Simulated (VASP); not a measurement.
# NaF (Villiaumite): cell size against the level of theory, part 2 of 3

How close do the usual functionals, with and without dispersion, come to the cell of NaF (Villiaumite)? LASPH is on for some levels and off for others; the table marks which. The start is a cell from a database of measured crystal structures.

VASP 6.6.1, plane waves and PAW; the level of theory is named at each step.

So far. Step 2 (Relaxation with LDA): It ends with forces that vanish by symmetry and a pressure of 0.00 GPa. The volume lies -7.3 % from that of the database's start, which holds the thermal and zero-point expansion of its experiment. LDA is known to overbind. The conventional cell has a = 4.505 Å. Step 3 (Relaxation with PBEsol): It ends at 12.37 Å³/atom, +0.4 % from the start, with 0.09 GPa left. The conventional cell has a = 4.626 Å.

The database entry behind the starting cell differs from later determinations by our own check (0.1 to 0.3 % short, probably kX units), so it need not match the best structure at ambient conditions.

## Step 4: Relaxation with PBE

This step: PBE; plane waves and PAW (Na_pv, F) (VASP 6.6.1).

PBE, the usual starting point, adds the gradient of the density.

Contents of INCAR:

```
SYSTEM = NaF
PREC = Accurate
ENCUT = 560
EDIFF = 1E-06
NELM = 100
ISMEAR = -1
SIGMA = 0.05
LREAL = .FALSE.
ALGO = Normal
GGA = PE
NBANDS = 13
LORBIT = 11
LWAVE = .FALSE.
LCHARG = .FALSE.
KPAR = 2
IBRION = 2
NSW = 60
ISIF = 3
EDIFFG = -0.01
```

Contents of POSCAR:

```
NaF
1.0
    0.0000000000      2.3100000000      2.3100000000
    2.3100000000      0.0000000000      2.3100000000
    2.3100000000      2.3100000000      0.0000000000
Na F
1 1
Direct
    0.0000000000      0.0000000000      0.0000000000
    0.5000000000      0.5000000000      0.5000000000
```

Contents of KPOINTS:

```
Automatic mesh
0
Gamma
10 10 10
0 0 0
```

Potentials, in the order of the species: Na_pv and F (PBE family, release 64).

The run is started by

```console
> mpirun -np 2 vasp_std
```

What it wrote:

```text
[banner, memory and clock lines left out]
running    2 mpi-ranks, on    1 nodes
[...]
LDA part: xc-table for (Slater+PW92), standard interpolation
 POSCAR, INCAR and KPOINTS ok, starting setup
[...]
entering main loop
       N       E                     dE             d eps       ncg     rms          rms(c)
DAV:   1     0.116055781293E+03    0.11606E+03   -0.82432E+03  1237   0.138E+03
DAV:   2    -0.340776993544E+01   -0.11946E+03   -0.11008E+03  1322   0.376E+02
DAV:   3    -0.940151364437E+01   -0.59937E+01   -0.59801E+01  1527   0.774E+01
DAV:   4    -0.945162565150E+01   -0.50112E-01   -0.50110E-01  1327   0.762E+00
[...]
DAV:  10    -0.855844170655E+01    0.85333E-04   -0.67235E-04  1232   0.320E-01    0.142E-02
DAV:  11    -0.855843975801E+01    0.19485E-05   -0.22504E-05  1377   0.717E-02    0.242E-03
DAV:  12    -0.855844004169E+01   -0.28368E-06   -0.13267E-06  1332   0.145E-02
   1 F= -.85584400E+01 E0= -.85584400E+01  d E =-.855844E+01
[... from here on, the cycles between the ionic steps are left out ...]
   2 F= -.85662790E+01 E0= -.85662790E+01  d E =-.783894E-02
   3 F= -.85679719E+01 E0= -.85679719E+01  d E =-.953188E-02
   4 F= -.85681348E+01 E0= -.85681348E+01  d E =-.969475E-02
[...]
reached required accuracy - stopping structural energy minimisation
```

It took 14 s on 2 MPI ranks of Intel Xeon 6975P-C (Granite Rapids), shared host; peak memory 0.3 GiB; 27 s of CPU time.

OUTCAR, selected parts (step 4):

```text
  Total        0.0037531      0.0037531      0.0037531      0.0000000      0.0000000     -0.0000000
  in kB        0.2321506      0.2321506      0.2321506      0.0000000      0.0000000     -0.0000000
  external PRESSURE =       0.2321506 kB  Pullay stress =       0.0000000 kB

 POSITION                                       TOTAL-FORCE (eV/Angst)
 -----------------------------------------------------------------------------------
      4.69675      4.69675      4.69675        -0.000000      0.000000      0.000000
      2.34837      2.34837      2.34837         0.000000     -0.000000     -0.000000
 -----------------------------------------------------------------------------------
    total drift:                                0.000000      0.000000      0.000000

  FREE ENERGIE OF THE ION-ELECTRON SYSTEM (eV)
  ---------------------------------------------------
  free  energy   TOTEN  =        -8.5681347879 eV

  energy  without entropy=       -8.5681347879  energy(sigma->0) =       -8.56813479

[... 2 parts as in an earlier step ...]

[... 2 further parts left out ...]
[key lines of the parts left out:]
E-fermi :  -1.0763
```

Relaxation path:

```
step  energy less that of the first step (eV)  largest force (eV/Å)  pressure (GPa)  volume (Å³)
   1                                   0.0000                0.0000            2.53        24.65
   2                                  -0.0078                0.0000            0.99        25.35
   3                                  -0.0095                0.0000            0.26        25.75
   4                                  -0.0097                0.0000            0.02        25.90
```

```
conventional cell, symmetrised  before  after  change
                         a (Å)   4.620  4.697  +1.7 %
                         b (Å)   4.620  4.697  +1.7 %
                         c (Å)   4.620  4.697  +1.7 %
              volume (Å³/atom)   12.33  12.95  +5.1 %
```

The relaxed structure:

```cif
data_structure
_symmetry_space_group_name_H-M 'P 1'
_symmetry_Int_Tables_number 1
_cell_length_a 3.3211
_cell_length_b 3.3211
_cell_length_c 3.3211
_cell_angle_alpha 60.000
_cell_angle_beta 60.000
_cell_angle_gamma 60.000
_cell_volume 25.90
loop_
_atom_site_label
_atom_site_type_symbol
_atom_site_fract_x
_atom_site_fract_y
_atom_site_fract_z
_atom_site_occupancy
Na1 Na 0.00000 0.00000 0.00000 1
F2 F 0.50000 0.50000 0.50000 1
```

It ends at 12.95 Å³/atom, +5.1 % from the start, with 0.02 GPa left. The conventional cell has a = 4.697 Å.

## Step 5: Relaxation with r2SCAN

This step: r2SCAN; plane waves and PAW (Na_pv, F) (VASP 6.6.1).

r2SCAN adds the kinetic-energy density, costs more than a GGA and is run with LASPH.

Changes to INCAR since step 4:

```diff
@@ -9,3 +9,4 @@
 ALGO = Normal
-GGA = PE
+METAGGA = R2SCAN
+LASPH = .TRUE.
 NBANDS = 13
```

POSCAR is that of step 4.

KPOINTS is that of step 4.

The run is started by

```console
> mpirun -np 2 vasp_std
```

What it wrote:

```text
[banner, memory and clock lines left out]
running    2 mpi-ranks, on    1 nodes
[...]
[... a notice as in an earlier step ...]

 LDA part: xc-table for (None), standard interpolation
 POSCAR, INCAR and KPOINTS ok, starting setup
[...]
entering main loop
       N       E                     dE             d eps       ncg     rms          rms(c)
DAV:   1     0.112886044754E+03    0.11289E+03   -0.84205E+03  1242   0.141E+03
DAV:   2    -0.997419159494E+01   -0.12286E+03   -0.11317E+03  1322   0.388E+02
DAV:   3    -0.160573076239E+02   -0.60831E+01   -0.60698E+01  1527   0.789E+01
DAV:   4    -0.161112970081E+02   -0.53989E-01   -0.53987E-01  1332   0.802E+00
[...]
DAV:  12    -0.126018227794E+02    0.29872E-04   -0.15856E-05  1492   0.459E-02    0.392E-03
DAV:  13    -0.126018067591E+02    0.16020E-04   -0.44791E-06  1357   0.213E-02    0.381E-03
DAV:  14    -0.126018064114E+02    0.34775E-06   -0.26244E-07   661   0.573E-03
   1 F= -.12601806E+02 E0= -.12601806E+02  d E =-.126018E+02
[... from here on, the cycles between the ionic steps are left out ...]
   2 F= -.12604898E+02 E0= -.12604898E+02  d E =-.309178E-02
   3 F= -.12605426E+02 E0= -.12605426E+02  d E =-.361949E-02
   4 F= -.12605573E+02 E0= -.12605573E+02  d E =-.376667E-02
   5 F= -.12605640E+02 E0= -.12605640E+02  d E =-.383381E-02
[...]
reached required accuracy - stopping structural energy minimisation
```

The job ended after 70 s (2 MPI ranks; peak memory 0.3 GiB; 2.3 min of CPU time).

OUTCAR, selected parts (step 5):

```text
  Total       -0.0008628     -0.0008628     -0.0008628     -0.0000000      0.0000000     -0.0000000
  in kB       -0.0576962     -0.0576962     -0.0576962     -0.0000000      0.0000000     -0.0000000
  external PRESSURE =      -0.0576962 kB  Pullay stress =       0.0000000 kB

 POSITION                                       TOTAL-FORCE (eV/Angst)
 -----------------------------------------------------------------------------------
      0.00000      0.00000      0.00000        -0.000000     -0.000000     -0.000000
      2.28815      2.28815      2.28815         0.000000      0.000000      0.000000
 -----------------------------------------------------------------------------------
    total drift:                                0.000000      0.000000      0.000000

  FREE ENERGIE OF THE ION-ELECTRON SYSTEM (eV)
  ---------------------------------------------------
  free  energy   TOTEN  =       -12.6056402245 eV

  energy  without entropy=      -12.6056402245  energy(sigma->0) =      -12.60564022

[... 2 parts as in an earlier step ...]

[... 2 further parts left out ...]
[key lines of the parts left out:]
E-fermi :  -1.4108
```

Step by step:

```
step  energy less that of the first step (eV)  largest force (eV/Å)  pressure (GPa)  volume (Å³)
   1                                   0.0000                0.0000           -1.55        24.65
   2                                  -0.0031                0.0000           -0.61        24.23
   3                                  -0.0036                0.0000           -0.29        24.08
   4                                  -0.0038                0.0000            0.40        23.79
   5                                  -0.0038                0.0000           -0.01        23.96
```

```
conventional cell, symmetrised  before  after  change
                         a (Å)   4.620  4.576  -0.9 %
                         b (Å)   4.620  4.576  -0.9 %
                         c (Å)   4.620  4.576  -0.9 %
              volume (Å³/atom)   12.33  11.98  -2.8 %
```

Final coordinates:

```cif
data_structure
_symmetry_space_group_name_H-M 'P 1'
_symmetry_Int_Tables_number 1
_cell_length_a 3.2359
_cell_length_b 3.2359
_cell_length_c 3.2359
_cell_angle_alpha 60.000
_cell_angle_beta 60.000
_cell_angle_gamma 60.000
_cell_volume 23.96
loop_
_atom_site_label
_atom_site_type_symbol
_atom_site_fract_x
_atom_site_fract_y
_atom_site_fract_z
_atom_site_occupancy
Na1 Na 0.00000 0.00000 0.00000 1
F2 F 0.50000 0.50000 0.50000 1
```

It ends at 11.98 Å³/atom, -2.8 % from the start, with -0.01 GPa left. The conventional cell has a = 4.576 Å.

## Step 6: Relaxation with PBE + D3(BJ)

This step: PBE with D3(BJ); plane waves and PAW (Na_pv, F) (VASP 6.6.1).

A dispersion term adds the long-range attraction that semilocal functionals lack. D3 with Becke-Johnson damping keeps a finite attraction at short range.

Changes to INCAR since step 5:

```diff
@@ -9,4 +9,4 @@
 ALGO = Normal
-METAGGA = R2SCAN
-LASPH = .TRUE.
+GGA = PE
+IVDW = 12
 NBANDS = 13
```

POSCAR is that of step 5.

KPOINTS is that of step 5.

The run is started by

```console
> mpirun -np 2 vasp_std
```

What it wrote:

```text
[... set-up lines as in an earlier step ...]
 entering main loop
       N       E                     dE             d eps       ncg     rms          rms(c)
[... 12 cycles as in an earlier step ...]
   1 F= -.89089226E+01 E0= -.89089226E+01  d E =-.890892E+01
[...]
N       E                     dE             d eps       ncg     rms          rms(c)
DAV:   1    -0.855973909183E+01   -0.12993E-02   -0.92783E-03  1482   0.147E+00    0.181E-01
DAV:   2    -0.855925816676E+01    0.48093E-03   -0.16864E-03  1502   0.417E-01    0.490E-02
DAV:   3    -0.855922884258E+01    0.29324E-04   -0.75094E-05  1392   0.182E-01    0.250E-02
DAV:   4    -0.855921415280E+01    0.14690E-04   -0.97701E-06  1497   0.108E-01    0.439E-03
DAV:   5    -0.855921301828E+01    0.11345E-05   -0.15076E-06   847   0.186E-02    0.110E-03
DAV:   6    -0.855921283360E+01    0.18468E-06   -0.23710E-07   626   0.796E-03
   2 F= -.89089681E+01 E0= -.89089681E+01  d E =-.454914E-04
 trial-energy change:   -0.000045  1 .order   -0.000040   -0.000056   -0.000025
 step:   1.3422(harm=  1.7948)  dis= 0.00000  next Energy=    -8.908973 (dE=-0.499E-04)
 reached required accuracy - stopping structural energy minimisation
```

Elapsed: 6.2 s, on 2 MPI ranks; peak memory 0.31 GiB; 12 s of CPU time.

From OUTCAR (step 6):

```text
 Edisp (eV)   -0.35048

 Edisp (eV)   -0.34976

  Total       0.01231     0.01231     0.01231     0.00000    -0.00000     0.00000
  in kB       0.79873     0.79873     0.79873     0.00000    -0.00000     0.00000
  external pressure =        0.80 kB  Pullay stress =        0.00 kB

 POSITION                                       TOTAL-FORCE (eV/Angst)
 -----------------------------------------------------------------------------------
      2.31155     -0.00000      2.31155        -0.000000      0.000000     -0.000000
      2.31155      2.31155      2.31155         0.000000     -0.000000      0.000000
 -----------------------------------------------------------------------------------
    total drift:                                0.000000      0.000000      0.000000

  FREE ENERGIE OF THE ION-ELECTRON SYSTEM (eV)
  ---------------------------------------------------
  free  energy   TOTEN  =        -8.9089680594 eV

  energy  without entropy=       -8.9089680594  energy(sigma->0) =       -8.90896806

[... 2 parts as in an earlier step ...]

[... 2 further parts left out ...]
[key lines of the parts left out:]
E-fermi :  -0.8746
```

It ends at 12.35 Å³/atom, +0.2 % from the start, with 0.08 GPa left. The conventional cell has a = 4.623 Å. Against plain PBE, the dispersion term moves a by -1.6 %.

## Step 7: Relaxation with r2SCAN + rVV10

This step: r2SCAN with rVV10; plane waves and PAW (Na_pv, F) (VASP 6.6.1).

LUSE_VDW switches on a nonlocal correlation term for dispersion.

Changes to INCAR since step 6:

```diff
@@ -9,4 +9,8 @@
 ALGO = Normal
-GGA = PE
-IVDW = 12
+METAGGA = R2SCAN
+LUSE_VDW = .TRUE.
+IVDW_NL = 2
+BPARAM = 11.95
+CPARAM = 0.0093
+LASPH = .TRUE.
 NBANDS = 13
```

POSCAR is that of step 6.

KPOINTS is that of step 6.

The run is started by

```console
> mpirun -np 2 vasp_std
```

What it wrote:

```text
[banner, memory and clock lines left out]
running    2 mpi-ranks, on    1 nodes
[...]
|                                                                             |
|               ----> ADVICE to this user running VASP <----                  |
|                                                                             |
|     You have switched on vdW-DFT.                                           |
|     This routine was written and supplied by Jiri Klimes. We recommend      |
|     that you carefully read and cite the following publications:            |
|       J. Klimes, D.R. Bowler, A. Michelides                                 |
|          J. Phys.: Cond Matt. 22 022201 (2010)                              |
|       J. Klimes, D.R. Bowler, A. Michelides                                 |
|          Phys. Rev. B. 83, 195131 (2011)                                    |
|     and references therein.                                                 |
|                                                                             |

[...]
Total rVV10 correction in eV:      0.5165524    14.6484614
Total rVV10 correction in eV:      0.5165524    14.6484614
DAV:  12    -0.120849503228E+02    0.28665E-04   -0.14356E-05  1497   0.436E-02    0.409E-03
Total rVV10 correction in eV:      0.5165687    14.6484614
Total rVV10 correction in eV:      0.5165687    14.6484614
DAV:  13    -0.120849341425E+02    0.16180E-04   -0.45102E-06  1322   0.213E-02    0.375E-03
Total rVV10 correction in eV:      0.5165695    14.6484614
Total rVV10 correction in eV:      0.5165695    14.6484614
DAV:  14    -0.120849337881E+02    0.35438E-06   -0.26285E-07   661   0.574E-03
Total rVV10 correction in eV:      0.5165626    14.6484614
Total rVV10 correction in eV:      0.5165626    14.6484614
Total rVV10 correction in eV:      0.5165688    14.6484614
Total rVV10 correction in eV:      0.5165688    14.6484614
   1 F= -.12084934E+02 E0= -.12084934E+02  d E =-.120849E+02
[... from here on, the cycles between the ionic steps are left out ...]
   2 F= -.12092248E+02 E0= -.12092248E+02  d E =-.731412E-02
   3 F= -.12093601E+02 E0= -.12093601E+02  d E =-.866706E-02
   4 F= -.12093117E+02 E0= -.12093117E+02  d E =-.818348E-02
   5 F= -.12093899E+02 E0= -.12093899E+02  d E =-.896534E-02
[...]
reached required accuracy - stopping structural energy minimisation
```

Elapsed: 2.8 min, on 2 MPI ranks; peak memory 0.5 GiB; 5.5 min of CPU time.

OUTCAR, selected parts (step 7):

```text
  Total        0.0000775      0.0000775      0.0000775     -0.0000000      0.0000000      0.0000000
  in kB        0.0052624      0.0052624      0.0052624     -0.0000000      0.0000000      0.0000000
  external PRESSURE =       0.0052624 kB  Pullay stress =       0.0000000 kB

 POSITION                                       TOTAL-FORCE (eV/Angst)
 -----------------------------------------------------------------------------------
      0.00000      0.00000      0.00000         0.000000      0.000000      0.000000
      2.27612      2.27612      2.27612         0.000000     -0.000000     -0.000000
 -----------------------------------------------------------------------------------
    total drift:                                0.000000      0.000000      0.000000

  FREE ENERGIE OF THE ION-ELECTRON SYSTEM (eV)
  ---------------------------------------------------
  free  energy   TOTEN  =       -12.0938991261 eV

  energy  without entropy=      -12.0938991260  energy(sigma->0) =      -12.09389913

[... 2 parts as in an earlier step ...]

[... 2 further parts left out ...]
[key lines of the parts left out:]
E-fermi :  -1.4734
```

It ends at 11.79 Å³/atom, -4.3 % from the start, with 0.00 GPa left. The conventional cell has a = 4.552 Å. Against plain r2SCAN, the dispersion term moves a by -0.5 %.

## Step 8: Relaxation with PBE + D4

This step: PBE with D4; plane waves and PAW (Na_pv, F) (VASP 6.6.1).

D4 lets the coefficients depend on atomic charges too.

Changes to INCAR since step 7:

```diff
@@ -9,8 +9,4 @@
 ALGO = Normal
-METAGGA = R2SCAN
-LUSE_VDW = .TRUE.
-IVDW_NL = 2
-BPARAM = 11.95
-CPARAM = 0.0093
-LASPH = .TRUE.
+GGA = PE
+IVDW = 13
 NBANDS = 13
```

POSCAR is that of step 7.

KPOINTS is that of step 7.

The run is started by

```console
> mpirun -np 2 vasp_std
```

What it wrote:

```text
[... set-up lines as in an earlier step ...]
 entering main loop
       N       E                     dE             d eps       ncg     rms          rms(c)
[... 12 cycles as in an earlier step ...]
   1 F= -.86629279E+01 E0= -.86629279E+01  d E =-.866293E+01
[...]
2 F= -.86669201E+01 E0= -.86669201E+01  d E =-.399227E-02
[...]
3 F= -.86677791E+01 E0= -.86677791E+01  d E =-.485126E-02
[...]
4 F= -.86678779E+01 E0= -.86678779E+01  d E =-.495004E-02
[...]
reached required accuracy - stopping structural energy minimisation
```

Elapsed: 14 s, on 2 MPI ranks; peak memory 0.29 GiB.

(Continued in part 3 of 3.)

[Lines on the potential files, build, host, timing and source positions are cut from VASP's logs without a mark.]

[Logs are printed without paths, hosts, clocks, repeated set-up lines and the standing remarks that a program may print on its own settings, such as how far it seeks lower states.]

[Hosts, paths, dates, database ids (printed as entryN), source tags and the programs' standing remarks are cut or masked in the printed files.]

[A measured line is paired with the nearest computed mode of its activity, which favours agreement.]

[In band tables of VASP the shares of atoms and orbitals are scaled to a sum of 1 inside the atoms' spheres.]
